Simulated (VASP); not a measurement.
# Ta3Ru (I4mm) in VASP: notebook

Ta3Ru is run at these levels: PBEsol; tasks: single point.

All numbers are computed with VASP 6.6.1; they aren't measurements. Logs are shortened: lines on timing, memory, paths and dates and some standing lists are left out, and cuts for length are marked.

**1. The cell of the first run**

It takes space group I4mm (No. 107, tetragonal). The conventional cell has a = 4.520 Å, b = 4.520 Å, c = 6.392 Å, α = 90.00°, β = 90.00°, γ = 90.00°. Ta (site symmetry 2mm) has 10 Ta at 2.73 to 3.20 Å and 4 Ru at 2.77 Å within 3.6 Å. Ta (site symmetry 4mm) has 8 Ta at 2.73 to 2.81 Å and 6 Ru at 3.13 to 3.27 Å within 3.6 Å. Within 3.6 Å of Ru (site symmetry 4mm) lie 14 Ta at 2.77 to 3.27 Å.

**2. Single point, PBEsol (atom 3 (Ta) moved +0.070 Å along Cartesian [0 1 0])**

The input, INCAR:

```
PREC = Accurate
ENCUT = 520
EDIFF = 1E-6
ISMEAR = 0
SIGMA = 0.15
LREAL = False
LASPH = True
NELM = 60
ALGO = Fast
ISIF = 2
LWAVE = False
LCHARG = False
GGA = PS
NBANDS = 32
```

The input, KPOINTS:

```
regular mesh
0
Gamma
  14 14 14
```

The input, POSCAR:

```
Ta3Ru
1.0
    0.0000000000      3.1961400299      3.1961400299
    3.1961400299      0.0000000000      3.1961400299
    3.1961400299      3.1961400299      0.0000000000
Ta Ru
3 1
Direct
    0.2500000000      0.2500000000      0.2500000000
    0.7500000000      0.7500000000      0.7500000000
    0.5109507092      0.4890492908      0.5109507092
    0.0000000000      0.0000000000      0.0000000000
```

Potentials or basis: VASP PAW PBE potentials, release 64 (Ta_pv, Ru_pv).

The run is started by

```console
cat potpaw_PBE.64/Ta_pv/POTCAR potpaw_PBE.64/Ru_pv/POTCAR > POTCAR
mpirun -np 1 vasp_std > vasp.out
```

OUTCAR:

```text
PREC = Accurate
   ENCUT = 520
   EDIFF = 1E-6
   ISMEAR = 0
   LREAL = False
   LASPH = True
   NELM = 60
   ISIF = 2
   GGA = PS

 ion  position               nearest neighbor table
   1  0.250  0.250  0.250-   3 2.73   3 2.73   4 2.77   4 2.77   4 2.77   4 2.77   3 2.81   3 2.81
                             2 3.20   2 3.20   2 3.20   2 3.20   2 3.20   2 3.20
   2  0.750  0.750  0.750-   3 2.73   3 2.73   4 2.77   4 2.77   4 2.77   4 2.77   3 2.81   3 2.81
                             1 3.20   1 3.20   1 3.20   1 3.20   1 3.20   1 3.20
   3  0.511  0.489  0.511-   1 2.73   1 2.73   2 2.73   2 2.73   1 2.81   2 2.81   1 2.81   2 2.81
                             4 3.13   4 3.20   4 3.20   4 3.20   4 3.20   4 3.27
   4  0.000  0.000  0.000-   2 2.77   2 2.77   2 2.77   1 2.77   1 2.77   1 2.77   2 2.77   1 2.77
                             3 3.13   3 3.20   3 3.20   3 3.20   3 3.20   3 3.27

  LATTYP: Found a face centered cubic cell.
 ALAT       =     6.3922800598

  Lattice vectors:

 A1 = (   0.0000000000,   3.1961400299,   3.1961400299)
 A2 = (   3.1961400299,   0.0000000000,   3.1961400299)
 A3 = (   3.1961400299,   3.1961400299,   0.0000000000)

Analysis of symmetry for initial positions (statically):
=====================================================================
 Subroutine PRICEL returns:
 Original cell was already a primitive cell.

 Routine SETGRP: Setting up the symmetry group for a
 face centered cubic supercell.

 Subroutine GETGRP returns: Found  8 space group operations
 (whereof  8 operations were pure point group operations)
 out of a pool of 48 trial point group operations.

The static configuration has the point symmetry C_4v.

Analysis of symmetry for dynamics (positions and initial velocities):
=====================================================================
 Subroutine PRICEL returns:
 Original cell was already a primitive cell.

 Routine SETGRP: Setting up the symmetry group for a
 face centered cubic supercell.

 Subroutine GETGRP returns: Found  8 space group operations
 (whereof  8 operations were pure point group operations)
 out of a pool of 48 trial point group operations.

The dynamic configuration has the point symmetry C_4v.

 Subroutine INISYM returns: Found  8 space group operations
 (whereof  8 operations are pure point group operations),
 and found     1 'primitive' translations

----------------------------------------------------------------------------------------

                                     Primitive cell

  volume of cell :      65.2991

  direct lattice vectors                    reciprocal lattice vectors
     0.000000000  3.196140030  3.196140030    -0.156438703  0.156438703  0.156438703
     3.196140030  0.000000000  3.196140030     0.156438703 -0.156438703  0.156438703
     3.196140030  3.196140030  0.000000000     0.156438703  0.156438703 -0.156438703

  length of vectors
     4.520024578  4.520024578  4.520024578     0.270959781  0.270959781  0.270959781

  position of ions in fractional coordinates (direct lattice)
     0.250000000  0.250000000  0.250000000
     0.750000000  0.750000000  0.750000000
     0.510950709  0.489049291  0.510950709
     0.000000000  0.000000000  0.000000000

  ion indices of the primitive-cell ions
   primitive index   ion index
                 1           1
                 2           2
                 3           3
                 4           4

----------------------------------------------------------------------------------------

 KPOINTS: regular mesh

Automatic generation of k-mesh.
 Grid dimensions read from file:
 generate k-points for:   14   14   14

 Generating k-lattice:

  Cartesian coordinates                     Fractional coordinates (reciprocal lattice)
    -0.011174193  0.011174193  0.011174193     0.071428571  0.000000000  0.000000000
     0.011174193 -0.011174193  0.011174193     0.000000000  0.071428571  0.000000000
     0.011174193  0.011174193 -0.011174193     0.000000000  0.000000000  0.071428571

  Length of vectors
     0.019354270  0.019354270  0.019354270

  Shift w.r.t. Gamma in fractional coordinates (k-lattice)
     0.000000000  0.000000000  0.000000000

 Subroutine IBZKPT returns following result:
 ===========================================

 Found    244 irreducible k-points:

 Following reciprocal coordinates:
            Coordinates               Weight
  0.000000  0.000000  0.000000      1.000000
  0.071429  0.000000  0.000000      8.000000
  0.142857  0.000000  0.000000      8.000000
  0.214286  0.000000  0.000000      8.000000
  0.285714  0.000000  0.000000      8.000000
  0.357143  0.000000  0.000000      8.000000
[... 16 lines left out ...]
 -0.428571  0.071429  0.000000     16.000000
  0.071429  0.000000 -0.428571      8.000000
 [... further k-points ...]
   k-points           NKPTS =    244   k-points in BZ     NKDIM =    244   number of bands    NBANDS=     32
   number of dos      NEDOS =    301   number of ions     NIONS =      4
   total plane-waves  NPLWV =  46656
   dimension x,y,z NGX =    36 NGY =   36 NGZ =   36
   dimension x,y,z NGXF=    72 NGYF=   72 NGZF=   72
   ions per type =               3   1
   NGX,Y,Z   is equivalent  to a cutoff of  13.24, 13.24, 13.24 a.u.
   NGXF,Y,Z  is equivalent  to a cutoff of  26.48, 26.48, 26.48 a.u.
 SYSTEM =  unknown system
   PREC   = accura    normal or accurate (medium, high low for compatibility)
   ISTART =      0    job   : 0-new  1-cont  2-samecut
   ICHARG =      2    charge: 1-file 2-atom 10-const
   ISPIN  =      1    spin polarized calculation?
   LNONCOLLINEAR =      F non collinear calculations
   LSORBIT =      F    spin-orbit coupling
   LASPH  =      T    aspherical Exc in radial PAW
   ENCUT  =  520.0 eV  38.22 Ry    6.18 a.u.   8.40  8.40  8.40*2*pi/ulx,y,z
   NELM   =     60;   NELMIN=  2; NELMDL= -5     # of ELM steps
   EDIFF  = 0.1E-05   stopping-criterion for ELM
   LREAL  =      F    real-space projection
   EDIFFG = 0.1E-04   stopping-criterion for IOM
   NSW    =      0    number of steps for IOM
   IBRION =     -1    ionic relax: 0-MD 1-quasi-New 2-CG
   NFREE  =      0    steps in history (QN), initial steepest desc. (CG)
   ISIF   =      2    stress and relaxation
   ISYM   =      2    0-nonsym 1-usesym 2-fastsym
   POTIM  = 0.5000    time-step for ionic-motion
   TEBEG  =    0.0;   TEEND  =   0.0 temperature during run
   PSTRESS=    0.0 pullay stress
   NELECT =      47.0000    total number of electrons
   NUPDOWN=      -1.0000    fix difference up-down
   EMIN   =  10.00;   EMAX   =-10.00  energy-range for DOS
   EFERMI =   0.00;   METHOD = LEGACY
   ISMEAR =     0;   SIGMA  =   0.15  broadening in eV -4-tet -1-fermi 0-gaus
   EFERMI_NEDOS =   21; number of points for ismear=-14 and -15
   IALGO  =     68    algorithm
   IMIX   =      4    mixing-type and parameters
     AMIX     =   0.40;   BMIX     =  1.00
     AMIX_MAG =   1.60;   BMIX_MAG =  1.00
  volume/ion in A,a.u.               =      16.32       110.17
  Fermi-wavevector in a.u.,A,eV,Ry     =   1.467140  2.772493 29.286550  2.152501
  Thomas-Fermi vector in A             =   2.582794
   LORBIT       =      0    0 simple, 1 ext, 2 COOP (PROOUT), +10 PAW based schemes
   GGA     = PS    functional components
   LHFCALC =     F    Hartree Fock is set to
   AEXX    =    0.0000 exact exchange contribution
   IVDW    =     0    specifies the selected vdW correction
   LEPSILON=     F    determine dielectric tensor
   LRPA    =     F    only Hartree local field effects (RPA)
 non-spin polarized calculation
 RMM-DIIS sequential band-by-band and
 Gauss-broadening in eV      SIGMA  =   0.15
  energy-cutoff  :      520.00
  volume of cell :       65.30
 maximum number of plane-waves:      1807
 NGX is ok and might be reduce to    36
   NGX = 17   NGY = 17   NGZ = 17

 number of electron      46.9999999 magnetization

 Free energy of the ion-electron system (eV)
  ---------------------------------------------------
  ext. energy  EPLUGINS =         0.00000000
  ---------------------------------------------------
  free energy    TOTEN  =       -48.65025845 eV

  energy without entropy =      -48.62434240  energy(sigma->0) =      -48.63730043

 E-fermi :   7.3351     XC(G=0): -13.2329

 val. band max:        7.3291985665   @ k =   0.2857   0.0000   0.4286
 cond. band min:       7.3360427386   @ k =  -0.3571   0.4286   0.0714
 fundamental gap:      0.0068441720
 Fermi energy:         7.3350521330

 k-point     1 :       0.0000    0.0000    0.0000
  band No.  band energies     occupation
      1     -35.4115      2.00000
      2     -35.4112      2.00000
      3     -35.4112      2.00000
      4     -26.8141      2.00000
      5     -26.8141      2.00000
      6     -26.7714      2.00000
[... 24 lines left out ...]
     31      12.9131      0.00000
     32      12.9226      0.00000

 k-point     2 :       0.0714    0.0000    0.0000
  band No.  band energies     occupation
      1     -35.4116      2.00000
      2     -35.4113      2.00000
      3     -35.4112      2.00000
      4     -26.8443      2.00000
      5     -26.8231      2.00000
      6     -26.7831      2.00000
[... 24 lines left out ...]
     31      12.3743      0.00000
     32      12.9178      0.00000

 k-point     3 :       0.1429    0.0000    0.0000
  band No.  band energies     occupation
      1     -35.4118      2.00000
      2     -35.4116      2.00000
      3     -35.4112      2.00000
      4     -26.8813      2.00000
      5     -26.8439      2.00000
      6     -26.8124      2.00000
[... 24 lines left out ...]
     31      12.0181      0.00000
     32      12.8376      0.00000

 k-point     4 :       0.2143    0.0000    0.0000
  band No.  band energies     occupation
      1     -35.4122      2.00000
      2     -35.4120      2.00000
      3     -35.4112      2.00000
      4     -26.9017      2.00000
      5     -26.8679      2.00000
      6     -26.8398      2.00000
[... 654 lines left out ...]
     31      11.6027      0.00000
     32      12.0062      0.00000

 k-point    23 :      -0.4286    0.0714    0.0000
  band No.  band energies     occupation
      1     -35.4134      2.00000
      2     -35.4131      2.00000
      3     -35.4109      2.00000
      4     -26.9355      2.00000
      5     -26.9079      2.00000
      6     -26.8525      2.00000
[... 24 lines left out ...]
     31      11.6455      0.00000
     32      11.8367      0.00000

 k-point    24 :       0.0714    0.0000   -0.4286
  band No.  band energies     occupation
      1     -35.4133      2.00000
      2     -35.4132      2.00000
      3     -35.4109      2.00000
      4     -26.9223      2.00000
      5     -26.9199      2.00000
      6     -26.8550      2.00000
[... 24 lines left out ...]
     31      11.6228      0.00000
     32      11.8746      0.00000

 [... further k-points ...]
[... 5 lines left out ...]
  --------------------------------------------------------------------------------------
  -------------------------------------------------------------------------------------
  Total        0.2318833      0.2128220      0.2318833     -0.0000000      0.0000000     -0.0000000
  in kB        5.6894807      5.2217949      5.6894807     -0.0000000      0.0000000     -0.0000000
  external PRESSURE =       5.5335854 kB  Pullay stress =       0.0000000 kB

 VOLUME and BASIS-vectors are now :
 -----------------------------------------------------------------------------
  energy-cutoff  :      520.00
  volume of cell :       65.30
      direct lattice vectors                 reciprocal lattice vectors
     0.000000000  3.196140030  3.196140030    -0.156438703  0.156438703  0.156438703
     3.196140030  0.000000000  3.196140030     0.156438703 -0.156438703  0.156438703
     3.196140030  3.196140030  0.000000000     0.156438703  0.156438703 -0.156438703

 POSITION                                       TOTAL-FORCE (eV/Angst)
 -----------------------------------------------------------------------------------
      1.59807      1.59807      1.59807         0.000000      0.465090      0.000000
      4.79421      4.79421      4.79421        -0.000000      0.465090     -0.000000
      3.19614      3.26614      3.19614         0.000000     -1.200766      0.000000
      0.00000      0.00000      0.00000         0.000000      0.270586      0.000000
 -----------------------------------------------------------------------------------
    total drift:                                0.000000     -0.000065      0.000000

  FREE ENERGIE OF THE ION-ELECTRON SYSTEM (eV)
  ---------------------------------------------------
  free  energy   TOTEN  =       -48.6502584529 eV

  energy  without entropy=      -48.6243424030  energy(sigma->0) =      -48.63730043
```

It took 6.4 min on 1 thread of Intel Xeon Platinum 8559C (Emerald Rapids), shared host; peak memory 0.54 GiB.

Results:

| Quantity | Value |
| --- | --- |
| Free energy | -48.6503 eV |
| Pressure | 0.6 GPa |
| Largest force | 1.201 eV/Å |

Forces in eV/Å, atoms in the order of the input:
```
Ta   0.000  0.465  0.000
Ta   0.000  0.465  0.000
Ta   0.000 -1.201  0.000
Ru   0.000  0.271  0.000
```

Caveat: the cell differs from its parent crystal (atom 3 (Ta) moved +0.070 Å along Cartesian [0 1 0]); the PAW data sets were made with another functional, which shifts forces and pressure a little; spin-orbit coupling is left out, which moves the levels of the heavy elements.

**3. Single point, PBEsol (atom 3 (Ta) moved +0.050 Å along Cartesian [0 1 0])**

The input, INCAR:

```
PREC = Accurate
ENCUT = 520
EDIFF = 1E-7
ISMEAR = 0
SIGMA = 0.15
LREAL = False
LASPH = True
NELM = 60
ALGO = Fast
ISIF = 2
LWAVE = False
LCHARG = True
GGA = PS
LELF = True
LVHAR = True
NBANDS = 32
```

The input, KPOINTS:

```
Automatic mesh
0
Gamma
  14 14 14
```

Edit POSCAR of step 2 so:

```diff
@@ -10,3 +10,3 @@
     0.7500000000      0.7500000000      0.7500000000
-    0.5109507092      0.4890492908      0.5109507092
+    0.5078219351      0.4921780649      0.5078219351
     0.0000000000      0.0000000000      0.0000000000
```

Potentials or basis: VASP PAW PBE potentials, release 64 (Ta_pv, Ru_pv).

The run is started by

```console
cat potpaw_PBE.64/Ta_pv/POTCAR potpaw_PBE.64/Ru_pv/POTCAR > POTCAR
mpirun -np 1 vasp_std > vasp.out
```

OUTCAR:

```text
PREC = Accurate
   ENCUT = 520
   EDIFF = 1E-7
   ISMEAR = 0
   LREAL = False
   LASPH = True
   NELM = 60
   ISIF = 2
   GGA = PS

 ion  position               nearest neighbor table
   1  0.250  0.250  0.250-   3 2.74   3 2.74   4 2.77   4 2.77   4 2.77   4 2.77   3 2.80   3 2.80
                             2 3.20   2 3.20   2 3.20   2 3.20   2 3.20   2 3.20
   2  0.750  0.750  0.750-   3 2.74   3 2.74   4 2.77   4 2.77   4 2.77   4 2.77   3 2.80   3 2.80
                             1 3.20   1 3.20   1 3.20   1 3.20   1 3.20   1 3.20
   3  0.508  0.492  0.508-   1 2.74   1 2.74   2 2.74   2 2.74   1 2.80   2 2.80   1 2.80   2 2.80
                             4 3.15   4 3.20   4 3.20   4 3.20   4 3.20   4 3.25
[... 1046 lines left out ...]
  -------------------------------------------------------------------------------------
  Total        0.1853417      0.1756085      0.1853417      0.0000000      0.0000000     -0.0000000
  in kB        4.5475383      4.3087254      4.5475383      0.0000000      0.0000000     -0.0000000
  external PRESSURE =       4.4679340 kB  Pullay stress =       0.0000000 kB

 VOLUME and BASIS-vectors are now :
 -----------------------------------------------------------------------------
  energy-cutoff  :      520.00
  volume of cell :       65.30
      direct lattice vectors                 reciprocal lattice vectors
     0.000000000  3.196140030  3.196140030    -0.156438703  0.156438703  0.156438703
     3.196140030  0.000000000  3.196140030     0.156438703 -0.156438703  0.156438703
     3.196140030  3.196140030  0.000000000     0.156438703  0.156438703 -0.156438703

 POSITION                                       TOTAL-FORCE (eV/Angst)
 -----------------------------------------------------------------------------------
      1.59807      1.59807      1.59807        -0.000000      0.333979     -0.000000
      4.79421      4.79421      4.79421         0.000000      0.333979      0.000000
      3.19614      3.24614      3.19614         0.000000     -0.859921      0.000000
      0.00000      0.00000      0.00000         0.000000      0.191963      0.000000
 -----------------------------------------------------------------------------------
    total drift:                                0.000000     -0.000064      0.000000

  FREE ENERGIE OF THE ION-ELECTRON SYSTEM (eV)
  ---------------------------------------------------
  free  energy   TOTEN  =       -48.6708703370 eV

  energy  without entropy=      -48.6451250868  energy(sigma->0) =      -48.65799771
```

OSZICAR:

```text
N       E                     dE             d eps       ncg     rms          rms(c)
DAV:   1     0.481257859818E+03    0.48126E+03   -0.25892E+04 15616   0.153E+03
DAV:   2    -0.328189388399E+02   -0.51408E+03   -0.49599E+03 17352   0.475E+02
DAV:   3    -0.509375147760E+02   -0.18119E+02   -0.17416E+02 19688   0.850E+01
DAV:   4    -0.512666412810E+02   -0.32913E+00   -0.32805E+00 18024   0.107E+01
DAV:   5    -0.512745419043E+02   -0.79006E-02   -0.78969E-02 19768   0.147E+00    0.300E+01
RMM:   6    -0.502246492745E+02    0.10499E+01   -0.90159E+00 16561   0.159E+01    0.143E+01
RMM:   7    -0.492292392401E+02    0.99541E+00   -0.35451E+00 15898   0.990E+00    0.112E+01
RMM:   8    -0.486581669521E+02    0.57107E+00   -0.16267E+00 16534   0.754E+00    0.178E+00
RMM:   9    -0.486719118959E+02   -0.13745E-01   -0.23613E-01 19965   0.194E+00    0.879E-01
RMM:  10    -0.486703683368E+02    0.15436E-02   -0.31877E-02 20054   0.903E-01    0.249E-01
RMM:  11    -0.486708223579E+02   -0.45402E-03   -0.52384E-03 20484   0.304E-01    0.103E-01
RMM:  12    -0.486708785305E+02   -0.56173E-04   -0.10136E-03 21653   0.137E-01    0.523E-02
RMM:  13    -0.486708647907E+02    0.13740E-04   -0.19194E-04 19675   0.714E-02    0.115E-02
RMM:  14    -0.486708691273E+02   -0.43366E-05   -0.45913E-05 22749   0.314E-02    0.490E-03
RMM:  15    -0.486708699112E+02   -0.78389E-06   -0.76822E-06 22158   0.133E-02    0.312E-03
RMM:  16    -0.486708702545E+02   -0.34333E-06   -0.15190E-06 20024   0.654E-03    0.161E-03
RMM:  17    -0.486708703370E+02   -0.82504E-07   -0.32332E-07 14261   0.318E-03
   1 F= -.48670870E+02 E0= -.48657998E+02  d E =-.257453E-01
```

Wall time 7.7 min (1 thread of Intel Xeon Platinum 8559C (Emerald Rapids), shared host); peak memory 0.54 GiB.

What came out:

| Item | Value |
| --- | --- |
| Free energy | -48.6709 eV |
| Pressure | 0.4 GPa |
| Largest force | 0.860 eV/Å |

Forces on the atoms (eV/Å):
```
Ta   0.000  0.334  0.000
Ta   0.000  0.334  0.000
Ta   0.000 -0.860  0.000
Ru   0.000  0.192  0.000
```

Caveat: the cell differs from its parent crystal (atom 3 (Ta) moved +0.050 Å along Cartesian [0 1 0]); the PAW data sets were made with another functional, which shifts forces and pressure a little; spin-orbit coupling is left out, which moves the levels of the heavy elements.

[end of part 1 of 2]
